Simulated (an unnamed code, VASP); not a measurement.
**Si3H24C8 (amorphous poly(dimethylsilane) at 500 K): VASP beside the unnamed code**

Wanted: the spread between two codes on one cell, functional and k mesh. Of the first pair: The structure shown is the start of the unnamed-code relaxation below; VASP solves that cell, so the two are compared at the walk's first step.

Calculated with the unnamed code; plane waves, with VASP 6.6.1 beside it; PBE with D3(BJ).

## (1) Set-up

The cell holds 105 atoms: 24 C, 9 Si and 72 H. Cell: a = 10.385 Å, b = 10.378 Å, c = 10.711 Å, α = 92.3°, β = 86.2°, γ = 89.2°. As first built, before any earlier steps moved the atoms or strained the cell (in the runner's words): 3 poly(dimethylsilane) chains of 3 units placed at random, at 0.829 g/cm^3; overlaps pushed apart, then 20 ps at 800 K with MMFF94 bonds, angles, torsions, charges and radii (Halgren, J. Comput. Chem. 17, 490 (1996)) in harmonic and 12-6 forms; charges of ions scaled by 0.8. Snapshot after 30 ps at 500 K and fixed volume.

## (2) the unnamed code: relaxation, PBE with D3(BJ)

The unnamed code runs on its default PAW (the set named soft_2) files.

The two programs are compared at the cell with which this relaxation starts, whose forces are those of its first step.

Input file input.yaml:

```yaml
crystal:
  lattice:
    - [10.3785, 0.07831, 0.35221]
    - [0.07831, 10.37502, -0.21432]
    - [0.35221, -0.21432, 10.70346]
  atoms:
    - { symbol: C, position: [0.97612, 0.25605, 0.45068] }
    - { symbol: Si, position: [0.0449, 0.09686, 0.49234] }
    - { symbol: C, position: [0.97301, 0.05552, 0.6506] }
    - { symbol: C, position: [0.2232, 0.11127, 0.50093] }
    - { symbol: Si, position: [0.01639, 0.93453, 0.33897] }
    - { symbol: C, position: [0.99794, 0.00582, 0.18206] }
    - { symbol: C, position: [0.16928, 0.83374, 0.32279] }
    - { symbol: Si, position: [0.84076, 0.80234, 0.38443] }
    - { symbol: C, position: [0.86147, 0.65517, 0.27772] }
    - { symbol: C, position: [0.68808, 0.88987, 0.35384] }
    - { symbol: C, position: [0.82728, 0.74996, 0.54972] }
    - { symbol: H, position: [0.00027, 0.33142, 0.51842] }
    - { symbol: H, position: [0.01375, 0.28344, 0.35857] }
    - { symbol: H, position: [0.87154, 0.25374, 0.45025] }
    - { symbol: H, position: [0.00106, 0.12582, 0.72168] }
    - { symbol: H, position: [0.00579, 0.96107, 0.67692] }
    - { symbol: H, position: [0.86814, 0.05534, 0.65341] }
    - { symbol: H, position: [0.26792, 0.14107, 0.41243] }
    - { symbol: H, position: [0.24739, 0.18178, 0.57314] }
    - { symbol: H, position: [0.26752, 0.01971, 0.52144] }
    - { symbol: H, position: [0.98794, 0.9299, 0.11039] }
    - { symbol: H, position: [0.08223, 0.06156, 0.15398] }
    - { symbol: H, position: [0.91397, 0.06934, 0.18288] }
    - { symbol: H, position: [0.15951, 0.7505, 0.25944] }
    - { symbol: H, position: [0.24916, 0.89042, 0.28512] }
    - { symbol: H, position: [0.19512, 0.79853, 0.41184] }
    - { symbol: H, position: [0.87007, 0.68002, 0.18] }
    - { symbol: H, position: [0.7798, 0.59164, 0.29063] }
    - { symbol: H, position: [0.94807, 0.60094, 0.29621] }
    - { symbol: H, position: [0.60469, 0.82917, 0.37188] }
[... 69 atom lines left out ...]
    - { symbol: H, position: [0.68131, 0.20975, 0.83856] }
    - { symbol: H, position: [0.55377, 0.3181, 0.818] }
    - { symbol: H, position: [0.5358, 0.15264, 0.78381] }
    - { symbol: H, position: [0.66932, 0.02241, 0.05298] }
    - { symbol: H, position: [0.52611, 0.00931, 0.14863] }
    - { symbol: H, position: [0.53049, 0.95969, 0.9895] }
kpoints:
  mp_grid: { grid: [1, 1, 1] }
hamiltonian:
  xc: pbe
  dispersion: d3bj
scf:
  occupations: { method: fixed }
output:
  forces: true
  eigenvalues: true
  stress: true
relax:
  f_tol: 0.05
  max_steps: 70
```

On the command line:

```sh
$ dft run input.yaml --threads 4 --pin off --max-ram 8192MiB --backend cpu --events-out ev --progress --plain --runs-dir out
```

Numbers of over 12 decimals in the logs are rounded to 6 here.

The program printed:

```text
Warning: output.stress: scf.convergence.dr2_threshold = 1e-7 eV (the SCF's general default) is looser than the 1.05e-8 eV advised for a printed stress (1e-10 eV for each atom of the cell: 105). What an SCF threshold leaves in a stress goes as its square root, and in the free energy as the threshold itself, and one threshold admits the most on a small cell: [figures from the program's tests cut] Every solve of this ru [...]
Engine: dft, aarch64-unknown-linux-gnu
Pseudopotentials: kind: paw
Pseudopotential: C, paw, valence charge 4, recommended cutoff 420 eV (normal), C.paw
Pseudopotential: Si, paw, valence charge 4, recommended cutoff 420 eV (normal), Si.paw
Pseudopotential: H, paw, valence charge 1, recommended cutoff 420 eV (normal), H.paw
Functional definition: PBE
  parameter kappa = 0.804
  parameter beta = 0.066725
  exchange = pbe_x(kappa = kappa, mu = beta*pi^2/3)
  correlation = pbe_c(beta = beta)
Crystal: 105 atoms, lattice volume = 1150.677 Å³
Basis set: ecut = 420 eV, 22499 PW (Γ), exchange–correlation on 144×144×144 points (8 copies of the dense FFT grid, shifted against one another)
Bands: 207, of which v1, the nominal top of the filled ones, is band 102 counted from 1 (101 counted from 0)
Symmetry: 1 space group operations
Space group: P1 (ITA 1), of the structure as read, at distance tolerance 1.0e-4 Å
k-points: 1
Non-local potential: C, projectors of the file, l = 0: 2, l = 1: 2, l = 2: 1
Non-local potential: Si, projectors of the file, l = 0: 2, l = 1: 2, l = 2: 2
Non-local potential: H, projectors of the file, l = 0: 2, l = 1: 1
PAW form: soft (Blöchl's): semilocal exchange-correlation on the pseudo side does not see the compensation charge
PAW one-centre angular grid: C, 110 points (default); XC on 64 Gauss nodes
PAW one-centre angular grid: Si, 110 points (default); XC on 64 Gauss nodes
PAW one-centre angular grid: H, 110 points (default); XC on 64 Gauss nodes
Initial density: superposition of atomic densities (neutral atoms: chi_scale 0, normalization atom), corrected by the library's trained network
Initial wavefunctions: pseudopotential atomic-orbital guess
Functional: x = pbe(κ = 0.804, μ = 0.219515), c = pbe(β = 0.066725)
SCF iter   1: F=—  HF=-12913.920944 eV  |F-HF|=—  |Δ(HF+E_count)|=         —  Δρ=3.23e-3  dr2=2.46e-1  ethr=1.77e-3  ⟨swp⟩=5.0  Hψ=757  notcnv=0  defer=102
preconditioner: auto → Resta (q_TF=auto, 2.045 Å⁻¹)  ε∞=2.3  [insulator: Δε(μ)=4.033 eV  Ē_g=13.846 eV  n_scr=168 (ndim 8)  ℏωp=15.6 eV  f_vac=0.176  ε∞_Penn≈2.3]
SCF iter   2: F=—  HF=-12913.900940 eV  |F-HF|=—  |Δ(HF+E_count)|=   2.00e-2  Δρ=1.34e-3  dr2=2.80e-2  ethr=1.20e-4  ⟨swp⟩=3.0  Hψ=263  notcnv=0  defer=103
SCF iter   3: F=—  HF=-12913.915249 eV  |F-HF|=—  |Δ(HF+E_count)|=   1.43e-2  Δρ=4.61e-4  dr2=4.13e-3  ethr=1.37e-5  ⟨swp⟩=3.0  Hψ=191  notcnv=0  defer=103
SCF iter   4: F=—  HF=-12913.918917 eV  |F-HF|=—  |Δ(HF+E_count)|=   3.67e-3  Δρ=1.51e-4  dr2=4.39e-4  ethr=2.03e-6  ⟨swp⟩=2.0  Hψ=189  notcnv=0  defer=103
SCF iter   5: F=—  HF=-12913.919129 eV  |F-HF|=—  |Δ(HF+E_count)|=   2.12e-4  Δρ=3.83e-5  dr2=2.89e-5  ethr=2.15e-7  ⟨swp⟩=2.0  Hψ=287  notcnv=0  defer=103
SCF iter   6: F=-12913.919137 eV  HF=-12913.919137 eV  |F-HF|=5.65e-7  |Δ(HF+E_count)|=   8.12e-6  Δρ=1.10e-5  dr2=1.69e-6  ethr=1.42e-8  ⟨swp⟩=19.0  Hψ=1751  notcnv=0
SCF 1 converged in 6 iterations: F = -12913.919137 eV  dr2 = 1.69e-6
  greatest PAW one-centre occupation: 0.658 electrons in one spin orbital (limit 2), on the C atom at site 3 (counted from 0), in its partial waves of l = 0
relax step   1: F+E_penalty+E_count = -12913.91913675 eV  Δ(F+E_penalty+E_count) = +0.000e0 eV  max|allowed force component| = 3.714e-1 eV/Å  Δτ_max = 0.0000 Å  (6 SCF iters, dr2 threshold 6.25e-5 eV, accepted)
Initial density: handed on by an earlier stage of this run
Initial wavefunctions: those handed on with the density
iter 1 solved again at ethr=1.39e-4 eV; its pass at ethr=3.10e-3 eV (dr2=2.83e-1 eV) is discarded
[...]
--- Relaxed structure (3 steps of the walk, 3 accepted, 0 SCFs on fresh bases) ---
  F+E_penalty+E_count = -12914.15675569 eV   max|allowed force component| = 3.998e-2 eV/Å
  atoms:
    - { symbol: C, position: [0.975560, 0.259351, 0.451292] }
    - { symbol: Si, position: [0.044688, 0.098602, 0.493586] }
    - { symbol: C, position: [0.971970, 0.056920, 0.653345] }
    - { symbol: C, position: [0.224778, 0.112026, 0.501427] }
    - { symbol: Si, position: [0.016678, 0.934389, 0.338979] }
    - { symbol: C, position: [0.998835, 0.00544731, 0.180081] }
    - { symbol: C, position: [0.171690, 0.833719, 0.323328] }
    - { symbol: Si, position: [0.839718, 0.800669, 0.385458] }
    - { symbol: C, position: [0.861210, 0.651436, 0.278802] }
    - { symbol: C, position: [0.685937, 0.889193, 0.353744] }
    - { symbol: C, position: [0.825770, 0.749398, 0.552830] }
    - { symbol: H, position: [0.000604425, 0.335882, 0.519039] }
    - { symbol: H, position: [0.013029, 0.286357, 0.357852] }
    - { symbol: H, position: [0.869827, 0.257467, 0.451558] }
    - { symbol: H, position: [0.00136634, 0.127145, 0.725384] }
    - { symbol: H, position: [0.00406267, 0.960993, 0.679492] }
    - { symbol: H, position: [0.865971, 0.058008, 0.656689] }
    - { symbol: H, position: [0.269550, 0.141773, 0.411743] }
    - { symbol: H, position: [0.250641, 0.182839, 0.574113] }
    - { symbol: H, position: [0.269092, 0.019154, 0.521615] }
    - { symbol: H, position: [0.990369, 0.928350, 0.107763] }
    - { symbol: H, position: [0.083418, 0.062779, 0.152159] }
    - { symbol: H, position: [0.913296, 0.068454, 0.179839] }
    - { symbol: H, position: [0.161507, 0.747321, 0.262312] }
    - { symbol: H, position: [0.251389, 0.890239, 0.281979] }
    - { symbol: H, position: [0.199745, 0.801633, 0.413940] }
    - { symbol: H, position: [0.871241, 0.676114, 0.180024] }
    - { symbol: H, position: [0.778533, 0.587358, 0.290947] }
    - { symbol: H, position: [0.948317, 0.596641, 0.298718] }
    - { symbol: H, position: [0.601252, 0.828226, 0.371263] }
    - { symbol: H, position: [0.687454, 0.917907, 0.256203] }
    - { symbol: H, position: [0.671964, 0.976903, 0.414299] }
    - { symbol: H, position: [0.913493, 0.698852, 0.577378] }
    - { symbol: H, position: [0.808247, 0.832226, 0.619046] }
    - { symbol: H, position: [0.744591, 0.683529, 0.566828] }
    - { symbol: C, position: [0.514222, 0.704041, 0.783375] }
    - { symbol: Si, position: [0.339408, 0.734102, 0.839358] }
    - { symbol: C, position: [0.317290, 0.733026, 0.015768] }
    - { symbol: C, position: [0.289776, 0.899053, 0.789118] }
    - { symbol: Si, position: [0.207538, 0.577614, 0.749369] }
    - { symbol: C, position: [0.175958, 0.628986, 0.586321] }
    - { symbol: C, position: [0.293743, 0.414675, 0.738081] }
    - { symbol: Si, position: [0.010573, 0.555200, 0.867244] }
    - { symbol: C, position: [0.928848, 0.717650, 0.902935] }
    - { symbol: C, position: [0.045591, 0.476885, 0.017628] }
    - { symbol: C, position: [0.900057, 0.447537, 0.777785] }
[...]
- { symbol: C, position: [0.546272, 0.524403, 0.433257] }
    - { symbol: Si, position: [0.489656, 0.379093, 0.341001] }
    - { symbol: C, position: [0.528511, 0.232254, 0.431316] }
    - { symbol: C, position: [0.310465, 0.400480, 0.325936] }
    - { symbol: Si, position: [0.602474, 0.353873, 0.143250] }
    - { symbol: C, position: [0.608261, 0.511791, 0.059773] }
    - { symbol: C, position: [0.771589, 0.295505, 0.171368] }
    - { symbol: Si, position: [0.514136, 0.195722, 0.010612] }
    - { symbol: C, position: [0.331527, 0.204735, 0.023651] }
    - { symbol: C, position: [0.578035, 0.219831, 0.843650] }
    - { symbol: C, position: [0.566463, 0.028796, 0.053176] }
[...]
- { symbol: H, position: [0.294898, 0.304554, 0.024899] }
    - { symbol: H, position: [0.289963, 0.151100, 0.945861] }
    - { symbol: H, position: [0.683551, 0.206974, 0.834141] }
    - { symbol: H, position: [0.555067, 0.316603, 0.812802] }
    - { symbol: H, position: [0.536599, 0.149469, 0.778683] }
    - { symbol: H, position: [0.672141, 0.019795, 0.051355] }
    - { symbol: H, position: [0.526997, 0.00553664, 0.147108] }
    - { symbol: H, position: [0.532848, 0.955574, 0.986297] }
```

Elapsed: 18 s, on 4 threads of Arm Neoverse V2, shared host; peak memory 1.1 GiB.

## (3) VASP: single point, PBE with D3(BJ), start cell, pair 1

The same cell, functional and mesh now go to VASP, with its own data sets.

Lines of VASP's logs that name or quote its potential files are left out.

Input file INCAR:

```
SYSTEM = Si3H24C8
PREC = Accurate
ENCUT = 520
EDIFF = 1E-06
NELM = 120
ISMEAR = 0
SIGMA = 0.01
LREAL = Auto
ALGO = Normal
GGA = PE
IVDW = 12
NBANDS = 176
LORBIT = 11
LWAVE = .FALSE.
LCHARG = .FALSE.
ISIF = 2
LASPH = .TRUE.
GGA_COMPAT = .FALSE.
EFERMI = MIDGAP
NCORE = 2
```

Input file POSCAR:

```
Si3H24C8
1.0
   10.3785000000      0.0783100000      0.3522100000
    0.0783100000     10.3750200000     -0.2143200000
    0.3522100000     -0.2143200000     10.7034600000
C Si H
24 9 72
Direct
    0.9761153404      0.2560526179      0.4506841351
    0.9730118486      0.0555218700      0.6506022299
    0.2231975635      0.1112652997      0.5009253050
    0.9979400957      0.0058188055      0.1820591290
    0.1692846309      0.8337356001      0.3227893106
    0.8614710368      0.6551659452      0.2777229467
    0.6880849394      0.8898729982      0.3538357862
    0.8272825851      0.7499583084      0.5497244690
    0.5107468073      0.7019588518      0.7840318634
    0.3171173291      0.7299543747      0.0145795777
    0.2883274251      0.8954865523      0.7911991894
    0.1770394609      0.6279993877      0.5877667371
    0.2931346799      0.4154740438      0.7372475285
    0.9317085477      0.7160267728      0.9017085868
    0.0452127618      0.4775705483      0.0160722358
    0.9028986698      0.4489060235      0.7774121264
    0.5477668435      0.5229008997      0.4311446169
    0.5269693769      0.2334587723      0.4297611240
    0.3126106816      0.4016806673      0.3262667953
    0.6083527404      0.5102290892      0.0614833315
    0.7700496976      0.2972283609      0.1719521331
    0.3328469207      0.2065187016      0.0252001758
    0.5768534354      0.2222261162      0.8481419983
    0.5647528882      0.0319369753      0.0553963968
    0.0449012778      0.0968578507      0.4923402241
    0.0163925018      0.9345296310      0.3389665386
    0.8407639819      0.8023358808      0.3844300015
    0.3376627926      0.7316261287      0.8397633942
    0.2075588743      0.5768448194      0.7494889569
    0.0124641600      0.5550181562      0.8664638808
[... 69 atom lines left out ...]
    0.6813147756      0.2097505651      0.8385594811
    0.5537680889      0.3180955995      0.8180001224
    0.5357980884      0.1526385716      0.7838119686
    0.6693245650      0.0224134216      0.0529792085
    0.5261088756      0.0093065427      0.1486335980
    0.5304943830      0.9596922094      0.9894964626
```

Input file KPOINTS:

```
Automatic mesh
0
Gamma
1 1 1
0 0 0
```

The projector-augmented-wave data sets are C, Si and H (PBE family, release 64).

On the command line:

```sh
$ mpirun -np 8 vasp_gam
```

The program printed:

```text
[banner, memory and clock lines left out]
running    8 mpi-ranks, on    1 nodes
[...]
LDA part: xc-table for (Slater+PW92), standard interpolation
 POSCAR, INCAR and KPOINTS ok, starting setup
[...]
entering main loop
       N       E                     dE             d eps       ncg     rms          rms(c)
DAV:   1     0.107682763325E+04    0.10768E+04   -0.94163E+04   360   0.102E+03
DAV:   2    -0.448514021070E+03   -0.15253E+04   -0.14507E+04   440   0.224E+02
DAV:   3    -0.603646010797E+03   -0.15513E+03   -0.15380E+03   456   0.706E+01
DAV:   4    -0.608445227919E+03   -0.47992E+01   -0.47858E+01   448   0.145E+01
[...]
DAV:  16    -0.534446122056E+03   -0.28616E-05   -0.63905E-05   456   0.191E-02    0.769E-03
DAV:  17    -0.534446120643E+03    0.14127E-05   -0.48160E-06   416   0.502E-03    0.399E-03
DAV:  18    -0.534446119947E+03    0.69617E-06   -0.57638E-07   336   0.259E-03
   1 F= -.54017024E+03 E0= -.54017024E+03  d E =0.000000E+00
```

Hardware: 8 MPI ranks of AMD EPYC 7R43 (Zen 3), shared host.

From OUTCAR (step 3):

```text
  FREE ENERGIE OF THE ION-ELECTRON SYSTEM (eV)
  ---------------------------------------------------
  free  energy   TOTEN  =      -540.1702431434 eV

  energy  without entropy=     -540.1702431434  energy(sigma->0) =     -540.17024314
```

The run ends at a pressure of 2.19 GPa, with forces up to 0.40 eV/Å.

## (4) Side by side

Known differences besides the potentials themselves: fixed occupations in the unnamed code, narrow Gaussian smearing in VASP; the cutoff is 420 eV in the unnamed code and 520 eV in VASP (PREC = Accurate, projectors in real space). Total energies have different zeros and are not compared.

Forces on 10 of the 105 atoms, those with the largest forces and the largest differences (eV/Å; atoms numbered as in POSCAR):

| atom | unnamed code x, y, z | VASP x, y, z |
| --- | --- | --- |
| C7 | 0.043, -0.028, 0.010 | 0.069, -0.042, 0.022 |
| C19 | 0.057, -0.022, 0.013 | 0.088, -0.026, 0.013 |
| C24 | -0.012, 0.051, -0.014 | -0.013, 0.080, -0.015 |
| H36 | -0.371, -0.002, -0.015 | -0.395, -0.003, -0.016 |
| H51 | 0.307, -0.197, 0.078 | 0.329, -0.210, 0.084 |
| H54 | -0.046, 0.304, 0.209 | -0.048, 0.324, 0.222 |
| H64 | 0.014, 0.035, -0.371 | 0.015, 0.036, -0.393 |
| H67 | -0.227, -0.234, -0.186 | -0.242, -0.250, -0.197 |
| H69 | -0.168, 0.333, 0.003 | -0.178, 0.353, 0.002 |
| H90 | -0.081, 0.321, -0.171 | -0.085, 0.342, -0.182 |

The forces differ by 13 meV/Å r.m.s., which is 6.8 % of the r.m.s. force of 0.188 eV/Å (both taken over all components).

## (5) the unnamed code: relaxation, PBE with D3(BJ)

The two programs are compared at the cell with which this relaxation starts, whose forces are those of its first step. The cell compared in this pair holds 1221.85 Å³, against 1150.68 Å³ for the pair before.

The structure compared here is the start of the unnamed-code relaxation; VASP solves that cell, so the two are compared at the walk's first step.

input.yaml, as its differences from that of step 2:

```diff
@@ -2,5 +2,5 @@
   lattice:
-    - [10.3785, 0.07831, 0.35221]
-    - [0.07831, 10.37502, -0.21432]
-    - [0.35221, -0.21432, 10.70346]
+    - [10.58822, 0.07989, 0.35932]
+    - [0.07989, 10.58467, -0.21865]
+    - [0.35932, -0.21865, 10.91975]
   atoms:
```

On the command line:

```sh
$ dft run input.yaml --threads 4 --pin off --max-ram 8192MiB --backend cpu --events-out ev --progress --plain --runs-dir out
```

The program printed:

```text
[...]
Crystal: 105 atoms, lattice volume = 1221.852 Å³
Basis set: ecut = 420 eV, 23903 PW (Γ), exchange–correlation on 144×144×150 points (8 copies of the dense FFT grid, shifted against one another)
Bands: 207, of which v1, the nominal top of the filled ones, is band 102 counted from 1 (101 counted from 0)
Symmetry: 1 space group operations
[...]
k-points: 1
[...]
- { symbol: Si, position: [0.601690, 0.353763, 0.144582] }
[...]
- { symbol: C, position: [0.768647, 0.298360, 0.171422] }
    - { symbol: Si, position: [0.513904, 0.198729, 0.015156] }
    - { symbol: C, position: [0.334718, 0.206833, 0.025812] }
    - { symbol: C, position: [0.576383, 0.223245, 0.851485] }
    - { symbol: C, position: [0.564856, 0.034729, 0.056851] }
[...]
- { symbol: H, position: [0.536385, 0.153569, 0.788152] }
    - { symbol: H, position: [0.668419, 0.025324, 0.053907] }
    - { symbol: H, position: [0.527146, 0.012323, 0.149344] }
    - { symbol: H, position: [0.530569, 0.963221, 0.991788] }
```

Elapsed: 20 s, on 4 threads of Arm Neoverse V2, shared host; peak memory 1.1 GiB.

[end of part 1 of 2]

[Lines on the potential files, build, host, timing and source positions are cut from VASP's logs without a mark.]

[Logs are printed without paths, hosts, clocks, repeated set-up lines and the standing remarks that a program may print on its own settings, such as how far it seeks lower states.]

[Hosts, paths, dates, database ids (printed as entryN), source tags and the programs' standing remarks are cut or masked in the printed files.]

[VASP runs that did not converge can be left out without a line of their own.]

[The MMFF94 radii named for the starting cell were scaled by 0.96; in molecules described by MMFF94, hydrogen bound to N, O or S took a small fixed 12-6 site in their place.]
